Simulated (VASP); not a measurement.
# SrAg4Sb2 (R-3m) in VASP: relaxation of cell and atoms with LDA

Aim: the relaxation of cell and atoms of SrAg4Sb2 with LDA.

Everything below comes from runs of VASP 6.6.1. Logs are shortened: lines on timing, memory, paths and dates and some standing lists are left out, and cuts for length are marked.

## 1. The structure

Symmetry: R-3m, No. 166, trigonal system. The conventional cell has a = 4.740 Å, b = 4.740 Å, c = 25.029 Å, α = 90.00°, β = 90.00°, γ = 120.00°. Sr (site symmetry -3m) has 6 Sb at 3.37 Å and 8 Ag at 3.55 to 3.74 Å as nearest neighbours. Around Ag (site symmetry 3m) lie 4 Sb at 2.82 to 3.16 Å and 6 Ag at 2.92 to 3.00 Å. Ag (site symmetry 3m) has 3 Sb at 2.80 Å and 3 Ag at 2.92 Å as nearest neighbours. Around Sb (site symmetry 3m) lie 7 Ag at 2.80 to 3.16 Å.

## 2. Relaxation of cell and atoms, LDA

File INCAR:

```
SYSTEM = SrAg4Sb2
PREC     = Accurate       ! precision mode
ENCUT    = 600            ! plane-wave cutoff, eV
EDIFF    = 1E-6           ! SCF threshold, eV
ISMEAR   = 1              ! smearing method
SIGMA    = 0.1            ! smearing width, eV
LREAL    = .False.        ! projectors in reciprocal space
LASPH    = .True.         ! aspherical terms in the spheres
NELM     = 80             ! most SCF steps
ALGO     = Normal         ! electronic algorithm
ISIF     = 3              ! what is computed and relaxed
LWAVE    = .False.        ! write WAVECAR
LCHARG   = .False.        ! write CHGCAR
GGA      = CA             ! functional
IBRION   = 2              ! ionic algorithm
NSW      = 90             ! ionic steps
EDIFFG   = -0.01          ! ionic threshold
KPAR     = 2
```

File KPOINTS:

```
regular mesh
0
Gamma
  9 9 9
  0 0 0
```

File POSCAR:

```
SrAg4Sb2
1.0
    2.3702000000      1.3684356080      8.3430000000
   -2.3702000000      1.3684356080      8.3430000000
    0.0000000000     -2.7368712161      8.3430000000
Sr Ag Sb
1 4 2
Direct
    0.0000000000      0.0000000000      0.0000000000
    0.1419300000      0.1419300000      0.1419300000
    0.8580700000      0.8580700000      0.8580700000
    0.4350200000      0.4350200000      0.4350200000
    0.5649800000      0.5649800000      0.5649800000
    0.2545710000      0.2545710000      0.2545710000
    0.7454290000      0.7454290000      0.7454290000
```

Potentials or basis: VASP PAW LDA potentials, release 64 (Sr_sv, Ag, Sb).

On the command line:

```console
cat potpaw_LDA.64/Sr_sv/POTCAR potpaw_LDA.64/Ag/POTCAR potpaw_LDA.64/Sb/POTCAR > POTCAR
mpirun -np 2 vasp_std > vasp.out
```

OUTCAR:

```text
SYSTEM = SrAg4Sb2
   PREC = Accurate
   ENCUT = 600
   EDIFF = 1E-6
   ISMEAR = 1
   LREAL = .False.
   LASPH = .True.
   NELM = 80
   ISIF = 3
   GGA = CA
   IBRION = 2
   NSW = 90
   EDIFFG = -0.01

 ion  position               nearest neighbor table
   1  0.000  0.000  0.000-   7 3.37   7 3.37   6 3.37   6 3.37   7 3.37   6 3.37   3 3.55   2 3.55
                             4 3.74   5 3.74   4 3.74   5 3.74   4 3.74   5 3.74
   2  0.142  0.142  0.142-   6 2.82   4 2.92   4 2.92   4 2.92   3 3.00   3 3.00   3 3.00   7 3.16
                             7 3.16   7 3.16   5 3.54   5 3.54   5 3.54   1 3.55
   3  0.858  0.858  0.858-   7 2.82   5 2.92   5 2.92   5 2.92   2 3.00   2 3.00   2 3.00   6 3.16
                             6 3.16   6 3.16   4 3.54   4 3.54   4 3.54   1 3.55
   4  0.435  0.435  0.435-   7 2.80   7 2.80   7 2.80   2 2.92   2 2.92   2 2.92   5 3.25   3 3.54
                             3 3.54   3 3.54   1 3.74   1 3.74   1 3.74
   5  0.565  0.565  0.565-   6 2.80   6 2.80   6 2.80   3 2.92   3 2.92   3 2.92   4 3.25   2 3.54
                             2 3.54   2 3.54   1 3.74   1 3.74   1 3.74
   6  0.255  0.255  0.255-   5 2.80   5 2.80   5 2.80   2 2.82   3 3.16   3 3.16   3 3.16   1 3.37
                             1 3.37   1 3.37
   7  0.745  0.745  0.745-   4 2.80   4 2.80   4 2.80   3 2.82   2 3.16   2 3.16   2 3.16   1 3.37
                             1 3.37   1 3.37

  LATTYP: Found a trigonal (rhomboedric) cell.
 ALAT       =     8.7804392289
 COS(alpha) =     0.8542637802

  Lattice vectors:

 A1 = (   2.3702000000,   1.3684356080,   8.3430000000)
 A2 = (  -2.3702000000,   1.3684356080,   8.3430000000)
 A3 = (   0.0000000000,  -2.7368712161,   8.3430000000)

Analysis of symmetry for initial positions (statically):
=====================================================================
 Subroutine PRICEL returns:
 Original cell was already a primitive cell.

 Routine SETGRP: Setting up the symmetry group for a
 trigonal (rhombohedral) supercell.

 Subroutine GETGRP returns: Found 12 space group operations
 (whereof 12 operations were pure point group operations)
 out of a pool of 12 trial point group operations.

The static configuration has the point symmetry D_3d.

Analysis of symmetry for dynamics (positions and initial velocities):
=====================================================================
 Subroutine PRICEL returns:
 Original cell was already a primitive cell.

 Routine SETGRP: Setting up the symmetry group for a
 trigonal (rhombohedral) supercell.

 Subroutine GETGRP returns: Found 12 space group operations
 (whereof 12 operations were pure point group operations)
 out of a pool of 12 trial point group operations.

The dynamic configuration has the point symmetry D_3d.

 Subroutine INISYM returns: Found 12 space group operations
 (whereof 12 operations are pure point group operations),
 and found     1 'primitive' translations

----------------------------------------------------------------------------------------

                                     Primitive cell

  volume of cell :     162.3614

  direct lattice vectors                    reciprocal lattice vectors
     2.370200000  1.368435608  8.343000000     0.210952662  0.121793576  0.039953654
    -2.370200000  1.368435608  8.343000000    -0.210952662  0.121793576  0.039953654
     0.000000000 -2.736871216  8.343000000     0.000000000 -0.243587153  0.039953654

  length of vectors
     8.780439229  8.780439229  8.780439229     0.246842045  0.246842045  0.246842045

  position of ions in fractional coordinates (direct lattice)
     0.000000000  0.000000000  0.000000000
     0.141930000  0.141930000  0.141930000
     0.858070000  0.858070000  0.858070000
     0.435020000  0.435020000  0.435020000
     0.564980000  0.564980000  0.564980000
     0.254571000  0.254571000  0.254571000
     0.745429000  0.745429000  0.745429000

  ion indices of the primitive-cell ions
   primitive index   ion index
                 1           1
                 2           2
                 3           3
                 4           4
                 5           5
                 6           6
                 7           7

[... 27 lines left out ...]
            Coordinates               Weight
  0.000000  0.000000  0.000000      1.000000
  0.111111  0.000000  0.000000      6.000000
  0.222222  0.000000  0.000000      6.000000
  0.333333 -0.000000 -0.000000      6.000000
  0.444444  0.000000  0.000000      6.000000
  0.111111  0.111111 -0.000000      6.000000
[... 16 lines left out ...]
 -0.333333  0.333333  0.000000      6.000000
  0.444444  0.444444  0.000000      6.000000
 [... further k-points ...]
   k-points           NKPTS =     85   k-points in BZ     NKDIM =     85   number of bands    NBANDS=     38
   number of dos      NEDOS =    301   number of ions     NIONS =      7
   total plane-waves  NPLWV = 343000
   dimension x,y,z NGX =    70 NGY =   70 NGZ =   70
   dimension x,y,z NGXF=   140 NGYF=  140 NGZF=  140
   ions per type =               1   4   2
   NGX,Y,Z   is equivalent  to a cutoff of  13.25, 13.25, 13.25 a.u.
   NGXF,Y,Z  is equivalent  to a cutoff of  26.51, 26.51, 26.51 a.u.
 SYSTEM =  SrAg4Sb2
   PREC   = accura    normal or accurate (medium, high low for compatibility)
   ISTART =      0    job   : 0-new  1-cont  2-samecut
   ICHARG =      2    charge: 1-file 2-atom 10-const
   ISPIN  =      1    spin polarized calculation?
   LNONCOLLINEAR =      F non collinear calculations
   LSORBIT =      F    spin-orbit coupling
   LASPH  =      T    aspherical Exc in radial PAW
   ENCUT  =  600.0 eV  44.10 Ry    6.64 a.u.  17.54 17.54 17.54*2*pi/ulx,y,z
   NELM   =     80;   NELMIN=  2; NELMDL= -5     # of ELM steps
   EDIFF  = 0.1E-05   stopping-criterion for ELM
   LREAL  =      F    real-space projection
   EDIFFG = -.1E-01   stopping-criterion for IOM
   NSW    =     90    number of steps for IOM
   IBRION =      2    ionic relax: 0-MD 1-quasi-New 2-CG
   NFREE  =      1    steps in history (QN), initial steepest desc. (CG)
   ISIF   =      3    stress and relaxation
   ISYM   =      2    0-nonsym 1-usesym 2-fastsym
   POTIM  = 0.5000    time-step for ionic-motion
   TEBEG  =    0.0;   TEEND  =   0.0 temperature during run
   PSTRESS=    0.0 pullay stress
   NELECT =      64.0000    total number of electrons
   NUPDOWN=      -1.0000    fix difference up-down
   EMIN   =  10.00;   EMAX   =-10.00  energy-range for DOS
   EFERMI =   0.00;   METHOD = LEGACY
   ISMEAR =     1;   SIGMA  =   0.10  broadening in eV -4-tet -1-fermi 0-gaus
   EFERMI_NEDOS =   21; number of points for ismear=-14 and -15
   IALGO  =     38    algorithm
   IMIX   =      4    mixing-type and parameters
     AMIX     =   0.40;   BMIX     =  1.00
     AMIX_MAG =   1.60;   BMIX_MAG =  1.00
  volume/ion in A,a.u.               =      23.19       156.52
  Fermi-wavevector in a.u.,A,eV,Ry     =   1.200348  2.268329 19.603757  1.440836
  Thomas-Fermi vector in A             =   2.336186
   LORBIT       =      0    0 simple, 1 ext, 2 COOP (PROOUT), +10 PAW based schemes
   GGA     = CA    functional components
   LHFCALC =     F    Hartree Fock is set to
   AEXX    =    0.0000 exact exchange contribution
   IVDW    =     0    specifies the selected vdW correction
   LEPSILON=     F    determine dielectric tensor
   LRPA    =     F    only Hartree local field effects (RPA)
 conjugate gradient relaxation of ions
 non-spin polarized calculation
 Methfessel and Paxton  Order N= 1 SIGMA  =   0.10
  energy-cutoff  :      600.00
  volume of cell :      162.36
 maximum number of plane-waves:      5463
 NGX is ok and might be reduce to    70
   NGX = 35   NGY = 35   NGZ = 35

--------------------------------------- Ionic step        1  -------------------------------------------

 number of electron      64.0000004 magnetization

 Free energy of the ion-electron system (eV)
  ---------------------------------------------------
  ext. energy  EPLUGINS =         0.00000000
  ---------------------------------------------------
  free energy    TOTEN  =       -28.74004454 eV

  energy without entropy =      -28.74003366  energy(sigma->0) =      -28.74004091

------------------------ aborting loop because EDIFF is reached ----------------------------------------

  FORCE on cell =-STRESS in cart. coord.  units (eV):
  Direction    XX          YY          ZZ          XY          YZ          ZX
  --------------------------------------------------------------------------------------
  -------------------------------------------------------------------------------------
  Total       -5.0881480     -5.0881480     -3.7091700      0.0000000      0.0000000      0.0000000
  in kB      -50.2096813    -50.2096813    -36.6019704      0.0000000      0.0000000      0.0000000
  external PRESSURE =     -45.6737777 kB  Pullay stress =       0.0000000 kB
[... 104 lines left out ...]
  FREE ENERGIE OF THE ION-ELECTRON SYSTEM (eV)
  ---------------------------------------------------
  free  energy   TOTEN  =       -28.8975119191 eV

  energy  without entropy=      -28.8976351714  energy(sigma->0) =      -28.89755300

[... ionic steps 4 to 13 ...]

--------------------------------------- Ionic step       14  -------------------------------------------

 number of electron      64.0000003 magnetization

------------------------ aborting loop because EDIFF is reached ----------------------------------------
[... 77 lines left out ...]
--------------------------------------- Ionic step       16  -------------------------------------------

 number of electron      64.0000003 magnetization

 Free energy of the ion-electron system (eV)
  ---------------------------------------------------
  ext. energy  EPLUGINS =         0.00000000
  ---------------------------------------------------
  free energy    TOTEN  =       -28.91004434 eV

  energy without entropy =      -28.91054191  energy(sigma->0) =      -28.91021020

 E-fermi :   7.5435     XC(G=0): -11.1579

 val. band max:        7.5364325941   @ k =  -0.2222   0.4444   0.2222
 cond. band min:       7.5495062360   @ k =  -0.3333   0.3333   0.3333
 fundamental gap:      0.0130736419
 Fermi energy:         7.5434732571

 k-point     1 :       0.0000    0.0000    0.0000
  band No.  band energies     occupation
      1     -27.7396      2.00000
      2      -9.9886      2.00000
      3      -9.8799      2.00000
      4      -9.8799      2.00000
      5      -3.4467      2.00000
      6      -2.6356      2.00000
[... 973 lines left out ...]
     37      11.3126      0.00000
     38      11.6594      0.00000

 [... further k-points ...]

------------------------ aborting loop because EDIFF is reached ----------------------------------------

  FORCE on cell =-STRESS in cart. coord.  units (eV):
  Direction    XX          YY          ZZ          XY          YZ          ZX
  --------------------------------------------------------------------------------------
  -------------------------------------------------------------------------------------
  Total       -0.0189337     -0.0189337      0.0092036      0.0000000     -0.0000000      0.0000000
  in kB       -0.2000088     -0.2000088      0.0972239      0.0000000     -0.0000000      0.0000000
  external PRESSURE =      -0.1009312 kB  Pullay stress =       0.0000000 kB
[... 22 lines left out ...]
  FREE ENERGIE OF THE ION-ELECTRON SYSTEM (eV)
  ---------------------------------------------------
  free  energy   TOTEN  =       -28.9100443431 eV

  energy  without entropy=      -28.9105419076  energy(sigma->0) =      -28.91021020

 reached required accuracy - stopping structural energy minimisation
```

Wall time 84 min (2 MPI ranks of Intel Xeon 6975P-C (Granite Rapids), shared host); peak memory 0.94 GiB.

Results:

```
Free energy                            : -28.9100 eV
Relaxed volume                         : 21.67 Å³/atom
Relaxed cell                           : a = 8.614 Å, b = 8.614 Å, c = 8.614 Å, α = 31.14°, β = 31.14°, γ = 31.14°
Space group after relaxing (to 0.05 Å) : R-3m (No. 166)
Energy gained by relaxing              : 24.3 meV/atom
Ionic steps                            : 16
Pressure after relaxing                : 0.0 GPa
Largest force after relaxing           : 0.010 eV/Å
Band gap on the k mesh                 : none (metal or under the smearing width)
```

Forces on the atoms (eV/Å):
```
Sr   0.000  0.000  0.000
Ag   0.000  0.000 -0.010
Ag   0.000  0.000  0.010
Ag   0.000  0.000  0.007
Ag   0.000  0.000 -0.007
Sb   0.000  0.000 -0.002
Sb   0.000  0.000  0.002
```

The path:
```
step  energy change (eV)  largest force (eV/Å)  pressure (GPa)  volume (Å³)
   1              0.0000                0.1828           -4.57       162.36
   2             -0.1077                0.4207            3.13       147.31
   3             -0.1575                0.1811           -0.03       152.38
   4             -0.1574                0.1895            0.07       152.18
   5             -0.1607                0.1365            0.09       152.01
   6             -0.1644                0.0737            0.11       151.62
   7             -0.1646                0.0761            0.12       151.52
   8             -0.1671                0.0587           -0.20       151.88
   9             -0.1673                0.0544           -0.30       151.99
  10             -0.1684                0.0350            0.12       151.16
  11             -0.1685                0.0383            0.06       151.30
  12             -0.1690                0.0323            0.07       151.32
  13             -0.1698                0.0133            0.12       151.38
  14             -0.1696                0.0262           -0.24       152.09
  15             -0.1699                0.0187           -0.03       151.67
  16             -0.1700                0.0096           -0.01       151.67
```

Final structure:
```cif
data_structure
_symmetry_space_group_name_H-M 'P 1'
_symmetry_Int_Tables_number 1
_cell_length_a 8.6140
_cell_length_b 8.6140
_cell_length_c 8.6140
_cell_angle_alpha 31.140
_cell_angle_beta 31.140
_cell_angle_gamma 31.140
_cell_volume 151.67
loop_
_atom_site_label
_atom_site_type_symbol
_atom_site_fract_x
_atom_site_fract_y
_atom_site_fract_z
_atom_site_occupancy
Sr1 Sr 0.00000 0.00000 0.00000 1
Ag1 Ag 0.14297 0.14297 0.14297 1
Ag2 Ag 0.85703 0.85703 0.85703 1
Ag3 Ag 0.43736 0.43736 0.43736 1
Ag4 Ag 0.56264 0.56264 0.56264 1
Sb1 Sb 0.25594 0.25594 0.25594 1
Sb2 Sb 0.74406 0.74406 0.74406 1
```

Levels at points of the mesh, in eV from the Fermi level:
| k point | band 29 | band 30 | band 31 | band 32 | band 33 | band 34 | band 35 | band 36 |
| --- | --- | --- | --- | --- | --- | --- | --- | --- |
| (0.00, 0.00, 0.00) | -0.37 | -0.37 | 0.30 | 0.68 | 0.68 | 1.26 | 1.43 | 2.41 |
